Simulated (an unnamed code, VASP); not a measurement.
# CuH4O2F2 in two plane-wave programs, part 2 of 2

One calculation is typed for both programs; each brings its own data sets. How far apart do they land? The two relaxations start from unlike cells of this crystal (the structure described is the unnamed code's start), so only their ends are compared.

VASP 6.6.1 and the unnamed code.

So far: The structure; the unnamed code: relaxation of cell and atoms, PBE.

### Step 3. VASP: relaxation of cell and atoms, PBE

Level of this step: PBE, spin-polarised from a ferromagnetic start; plane waves and PAW (Cu, H, O, F) (VASP).

Its own start cell and the same functional, mesh and smearing now go to VASP, with its own data sets.

Lines of VASP's logs that name or quote its potential files are left out.

INCAR reads:

```
SYSTEM = CuH4O2F2
PREC = Accurate
ENCUT = 600
EDIFF = 1E-07
NELM = 200
ISMEAR = 0
SIGMA = 0.02
LREAL = .FALSE.
ALGO = Normal
GGA = PE
NBANDS = 35
ISPIN = 2
MAGMOM = 0.71 0 0 0 0 0.03 0.03 0.07 0.07
LASPH = .TRUE.
LMAXMIX = 4
LORBIT = 11
LWAVE = .FALSE.
LCHARG = .FALSE.
ISIF = 3
IBRION = 2
NSW = 80
EDIFFG = -0.005
GGA_COMPAT = .FALSE.
NELMIN = 4
KPAR = 2
```

POSCAR reads:

```
CuH4O2F2
1.0
    3.5734135555     -3.6825724907     -0.1280409934
    3.5734135555      3.6825724907     -0.1280409934
   -1.3805820658      0.0000000000      3.2684797435
Cu H O F
1 4 2 2
Direct
    0.0000000000      0.0000000000      0.0000000000
    0.2269010259      0.5502751981      0.7986332209
    0.5502751981      0.2269010259      0.7986332209
    0.7730989741      0.4497248019      0.2013667791
    0.4497248019      0.7730989741      0.2013667791
    0.2606142933      0.7393857067      0.0000000000
    0.7393857067      0.2606142933      0.0000000000
    0.7691679639      0.7691679639      0.4572181156
    0.2308320361      0.2308320361      0.5427818844
```

KPOINTS reads:

```
Automatic mesh
0
Gamma
6 6 10
0 0 0
```

Potentials, in the order of the species: Cu, H, O and F (PBE family, release 64).

The run is started by

```console
> mpirun -np 2 vasp_std
```

Numbers of over 12 decimals in the logs are rounded to 6 here.

The log of the run:

```text
[banner, memory and clock lines left out]
running    2 mpi-ranks, on    1 nodes
 distrk:  each k-point on    1 cores,    2 groups
 distr:  one band on    1 cores,    1 groups

 POSCAR found type information on POSCAR CuH O F
 POSCAR found :  4 types and       9 ions
 LDA part: xc-table for (Slater+PW92), standard interpolation
 POSCAR, INCAR and KPOINTS ok, starting setup
 FFT: planning ... GRIDC
 FFT: planning ... GRID_SOFT
 FFT: planning ... GRID
 WAVECAR not read
 entering main loop
       N       E                     dE             d eps       ncg     rms          rms(c)
DAV:   1     0.431106059654E+03    0.43111E+03   -0.21142E+04 15622   0.144E+03
DAV:   2     0.711075872197E+01   -0.42400E+03   -0.38234E+03 16723   0.384E+02
DAV:   3    -0.458364067833E+02   -0.52947E+02   -0.51488E+02 19068   0.138E+02
DAV:   4    -0.474757740833E+02   -0.16394E+01   -0.16332E+01 18429   0.254E+01
DAV:   5    -0.475103258315E+02   -0.34552E-01   -0.34537E-01 18139   0.369E+00    0.163E+01
DAV:   6    -0.420506438660E+02    0.54597E+01   -0.28156E+01 21798   0.677E+01    0.798E+00
DAV:   7    -0.417205219104E+02    0.33012E+00   -0.36379E+00 21043   0.608E+01    0.371E+00
DAV:   8    -0.417784384419E+02   -0.57917E-01   -0.48478E-01 21553   0.517E+00    0.200E+00
DAV:   9    -0.417646997460E+02    0.13739E-01   -0.53798E-02 22673   0.756E+00    0.808E-01
DAV:  10    -0.417673528434E+02   -0.26531E-02   -0.25325E-02 23587   0.378E+00    0.206E-01
DAV:  11    -0.417677079291E+02   -0.35509E-03   -0.33316E-03 21821   0.753E-01    0.921E-02
DAV:  12    -0.417679622249E+02   -0.25430E-03   -0.49135E-04 20508   0.232E-01    0.433E-02
DAV:  13    -0.417680543041E+02   -0.92079E-04   -0.16246E-04 19213   0.120E-01    0.225E-02
DAV:  14    -0.417680697945E+02   -0.15490E-04   -0.29171E-05 20341   0.493E-02    0.107E-02
DAV:  15    -0.417680764871E+02   -0.66926E-05   -0.12443E-05 18787   0.358E-02    0.553E-03
DAV:  16    -0.417680770302E+02   -0.54309E-06   -0.17088E-06 19597   0.174E-02    0.286E-03
DAV:  17    -0.417680772987E+02   -0.26846E-06   -0.85496E-07 16299   0.107E-02    0.143E-03
DAV:  18    -0.417680772838E+02    0.14839E-07   -0.13446E-07 14144   0.449E-03
   1 F= -.41768077E+02 E0= -.41768077E+02  d E =-.417681E+02  mag=     1.0000
[...]
2 F= -.41768076E+02 E0= -.41768076E+02  d E =0.174243E-05  mag=     1.0000
[...]
3 F= -.41768084E+02 E0= -.41768084E+02  d E =-.677718E-05  mag=     1.0000
 curvature:  -0.24 expect dE=-0.337E-05 dE for cont linesearch -0.745E-08
 trial: gam= 0.52758 g(F)=  0.117E-04 g(S)=  0.217E-05 ort =-0.929E-06 (trialstep = 0.892E+00)
 search vector abs. value=  0.207E-04
 bond charge predicted
       N       E                     dE             d eps       ncg     rms          rms(c)
DAV:   1    -0.417681402279E+02   -0.56153E-04   -0.24398E-03 22927   0.428E-01    0.549E-02
DAV:   2    -0.417680943206E+02    0.45907E-04   -0.20249E-04 20680   0.208E-01    0.119E-02
DAV:   3    -0.417680927900E+02    0.15306E-05   -0.10196E-05 22050   0.645E-02    0.680E-03
DAV:   4    -0.417680924535E+02    0.33647E-06   -0.90978E-07 23638   0.191E-02    0.345E-03
DAV:   5    -0.417680922679E+02    0.18568E-06   -0.23824E-07 13880   0.105E-02    0.137E-03
DAV:   6    -0.417680922712E+02   -0.33042E-08   -0.13815E-07 11538   0.775E-03
   4 F= -.41768092E+02 E0= -.41768092E+02  d E =-.821015E-05  mag=     1.0000
 trial-energy change:   -0.000008  1 .order   -0.000008   -0.000012   -0.000005
 step:   1.4999(harm=  1.4999)  dis= 0.00041  next Energy=   -41.768094 (dE=-0.101E-04)
 reached required accuracy - stopping structural energy minimisation
```

OUTCAR, selected parts (step 3):

```text
ion  position               nearest neighbor table
   1  0.000  0.000  0.000-   6 1.92   7 1.92   9 1.94   8 1.94
   2  0.227  0.550  0.799-   6 1.00
   3  0.550  0.227  0.799-   7 1.00
   4  0.773  0.450  0.201-   7 1.00
   5  0.450  0.773  0.201-   6 1.00
   6  0.261  0.739  0.000-   2 1.00   5 1.00   1 1.92
   7  0.739  0.261  0.000-   3 1.00   4 1.00   1 1.92
   8  0.769  0.769  0.457-   1 1.94
   9  0.231  0.231  0.543-   1 1.94

  LATTYP: Found a base centered monoclinic cell.
 ALAT       =     7.1514135483
 B/A-ratio  =     1.0298865996
 C/A-ratio  =     0.4961387510
 COS(beta)  =    -0.4218424148

 Subroutine GETGRP returns: Found  4 space group operations
 (whereof  4 operations were pure point group operations)

The static configuration has the point symmetry C_2h.

 Found    110 irreducible k-points:

   k-points           NKPTS =    110   k-points in BZ     NKDIM =    110   number of bands    NBANDS=     35

   dimension x,y,z NGX =    42 NGY =   42 NGZ =   28
   dimension x,y,z NGXF=    84 NGYF=   84 NGZF=   56

   ENCUT  =  600.0 eV  44.10 Ry    6.64 a.u.  10.25 10.25  7.09*2*pi/ulx,y,z

   NELECT =      41.0000    total number of electrons

 k-points in reciprocal lattice and weights: Automatic mesh
   0.00000000  0.00000000  0.00000000       0.003
   0.16666667  0.00000000  0.00000000       0.011
   0.33333333  0.00000000  0.00000000       0.011
   0.50000000 -0.00000000  0.00000000       0.006
   0.16666667  0.16666667  0.00000000       0.006
   0.33333333  0.16666667  0.00000000       0.011
   0.50000000  0.16666667  0.00000000       0.011
  -0.33333333  0.16666667 -0.00000000       0.011
  -0.16666667  0.16666667  0.00000000       0.006
[...]
-0.33333333  0.33333333  0.50000000       0.006
   0.50000000  0.50000000  0.50000000       0.003

 average (electrostatic) potential at core
       1 -71.3644       2 -38.8916       3 -38.8916       4 -38.8916       5 -38.8916
       6 -75.8879       7 -75.8879       8 -78.8723       9 -78.8723

 E-fermi :  -0.6785

 spin component 1
 k-point     1 :       0.0000    0.0000    0.0000
  band No.  band energies     occupation
    ...
     17      -2.3448      1.00000
     18      -2.3104      1.00000
     19      -1.7334      1.00000
     20      -1.5295      1.00000
     21      -0.8360      1.00000
     22       3.2384      0.00000
     23       7.1891      0.00000
     24       8.7270      0.00000
     25       9.3673      0.00000
     26      10.4976      0.00000
    ...

 k-point     2 :       0.1667    0.0000    0.0000
  band No.  band energies     occupation
    ...
     17      -2.4129      1.00000
     18      -2.2728      1.00000
     19      -1.7288      1.00000
     20      -1.5244      1.00000
     21      -0.9335      1.00000
     22       3.5606      0.00000
     23       7.0641      0.00000
     24       8.7983      0.00000
     25       9.0728      0.00000
     26      10.4792      0.00000
    ...

 k-point     3 :       0.3333    0.0000    0.0000
  band No.  band energies     occupation
    ...
     17      -2.4641      1.00000
     18      -2.2663      1.00000
     19      -1.7298      1.00000
     20      -1.5110      1.00000
     21      -1.1167      1.00000
     22       4.3653      0.00000
     23       6.4154      0.00000
     24       8.9759      0.00000
     25       9.1887      0.00000
     26      10.3594      0.00000
    ...

 k-point     4 :       0.5000   -0.0000    0.0000
  band No.  band energies     occupation
    ...
     17      -2.4743      1.00000
     18      -2.2747      1.00000
     19      -1.7333      1.00000
     20      -1.5064      1.00000
     21      -1.2000      1.00000
     22       5.2439      0.00000
     23       5.5547      0.00000
     24       9.1579      0.00000
     25       9.3637      0.00000
     26      10.3010      0.00000
    ...

 k-point     5 :       0.1667    0.1667    0.0000
  band No.  band energies     occupation
    ...
     17      -2.4417      1.00000
     18      -2.2369      1.00000
     19      -1.7142      1.00000
     20      -1.5091      1.00000
     21      -1.0553      1.00000
     22       3.9071      0.00000
     23       6.9443      0.00000
     24       8.4437      0.00000
     25       9.3599      0.00000
     26      10.3338      0.00000
    ...

 k-point     6 :       0.3333    0.1667    0.0000
  band No.  band energies     occupation
    ...
     17      -2.3708      1.00000
     18      -2.2344      1.00000
     19      -1.7194      1.00000
     20      -1.4936      1.00000
     21      -1.2730      1.00000
     22       4.7139      0.00000
     23       6.4724      0.00000
     24       8.2059      0.00000
     25       9.8406      0.00000
     26      10.0105      0.00000
    ...

  Total       -0.0130870     -0.0050619     -0.0025229      0.0000000      0.0000000      0.0107838
  in kB       -0.2476293     -0.0957803     -0.0477375      0.0000000      0.0000000      0.2040491
  external PRESSURE =      -0.1303824 kB  Pullay stress =       0.0000000 kB

  energy-cutoff  :      600.00
  volume of cell :       84.67
      direct lattice vectors                 reciprocal lattice vectors
     3.572791619 -3.681674333 -0.128026808     0.142097287 -0.135807775  0.060018656
     3.572791619  3.681674333 -0.128026808     0.142097287  0.135807775  0.060018656
    -1.380347565  0.000000000  3.268044598     0.011133423  0.000000000  0.310695881

 POSITION                                       TOTAL-FORCE (eV/Angst)
 -----------------------------------------------------------------------------------
      5.76524      0.00000      3.01199        -0.000000      0.000000      0.000000
      1.67458      1.19043      2.51051        -0.000032     -0.000895     -0.002771
      1.67458     -1.19043      2.51051        -0.000032      0.000895     -0.002771
      4.09066     -1.19043      0.50148         0.000032      0.000895      0.002771
      4.09066      1.19043      0.50148         0.000032     -0.000895      0.002771
      2.19244      1.76284      3.14002        -0.000000     -0.002506     -0.000000
      2.19244     -1.76284      3.14002        -0.000000      0.002506     -0.000000
      4.86508      0.00000      1.29693        -0.000193      0.000000     -0.004422
      0.90016      0.00000      1.71506         0.000193      0.000000      0.004422
 -----------------------------------------------------------------------------------
    total drift:                                0.000000      0.000000     -0.000000

  FREE ENERGIE OF THE ION-ELECTRON SYSTEM (eV)
  ---------------------------------------------------
  free  energy   TOTEN  =       -41.7680922712 eV

  energy  without entropy=      -41.7680922712  energy(sigma->0) =      -41.76809227

 reached required accuracy - stopping structural energy minimisation

 total charge
# of ion       s       p       d       tot
------------------------------------------
    1        0.328   0.348   9.052   9.728
    2        0.566   0.125   0.000   0.691
    3        0.566   0.125   0.000   0.691
    4        0.566   0.125   0.000   0.691
    5        0.566   0.125   0.000   0.691
    6        1.535   3.684   0.000   5.219
    7        1.535   3.684   0.000   5.219
    8        1.732   4.344   0.000   6.076
    9        1.732   4.344   0.000   6.076
--------------------------------------------------
tot          9.126  16.902   9.052  35.080

 magnetization (x)
# of ion       s       p       d       tot
------------------------------------------
    1       -0.003  -0.002   0.709   0.704
    2        0.002   0.001   0.000   0.003
    3        0.002   0.001   0.000   0.003
    4        0.002   0.001   0.000   0.003
    5        0.002   0.001   0.000   0.003
    6        0.008   0.047   0.000   0.055
    7        0.008   0.047   0.000   0.055
    8        0.003   0.075   0.000   0.077
    9        0.003   0.075   0.000   0.077
--------------------------------------------------
tot          0.026   0.245   0.709   0.980

[... 6 further parts left out ...]
```

The cell holds one magnetic atom, so no antiferromagnetic order fits into it.

### Step 4. Differences

Known differences besides the potentials themselves: VASP starts from the moments at which the unnamed code ended; the data sets hold 49 valence electrons in the unnamed code (on its default PAW (the set named soft_2) files) and 41 in VASP; the cutoff is 420 eV in the unnamed code and 600 eV in VASP; the unnamed code adds a Pulay correction to the stress that steers its cell, VASP none; site moments are counted in spheres of each program's own size. Total energies have different zeros and are not compared.

Both answers:

```csv
quantity,unnamed code,VASP,difference
volume (Å³),87.83,84.67,+3.73 %
"edge a after relaxation, in the typed setting (Å)",5.205,5.132,+1.42 %
"edge c after relaxation, in the typed setting (Å)",3.636,3.548,+2.50 %
total moment (μB),1.00,1.00,0.00
moment on Cu1 (μB),0.71,0.70,+0.01
moment on F8 (μB),0.07,0.08,0.00
moment on F9 (μB),0.07,0.08,0.00
moment on O6 (μB),0.03,0.06,-0.03
moment on O7 (μB),0.03,0.06,-0.03
```

### Step 5. Outcome

```json
{"difference in volume (relaxation of cell and atoms, PBE)": "3.7 %"}
```

What this shows: The difference in volume is 3.7 % (relaxation of cell and atoms, PBE), beyond the 1.2 % picked in this series as the mark of a large difference, as far as the stopping tolerances let one tell. The data sets hold unlike numbers of valence electrons (49 in the unnamed code and 41 in VASP), so part of the differences may come from the potentials. What causes the difference of the relaxation of cell and atoms, PBE pair stays open here. How closely two codes agree says nothing of how well the functional describes the real material.

[Lines on the potential files, build, host, timing and source positions are cut from VASP's logs without a mark.]

[Logs are printed without paths, hosts, clocks, repeated set-up lines and the standing remarks that a program may print on its own settings, such as how far it seeks lower states.]

[Hosts, paths, dates, database ids (printed as entryN), source tags and the programs' standing remarks are cut or masked in the printed files.]

[VASP runs that did not converge can be left out without a line of their own.]
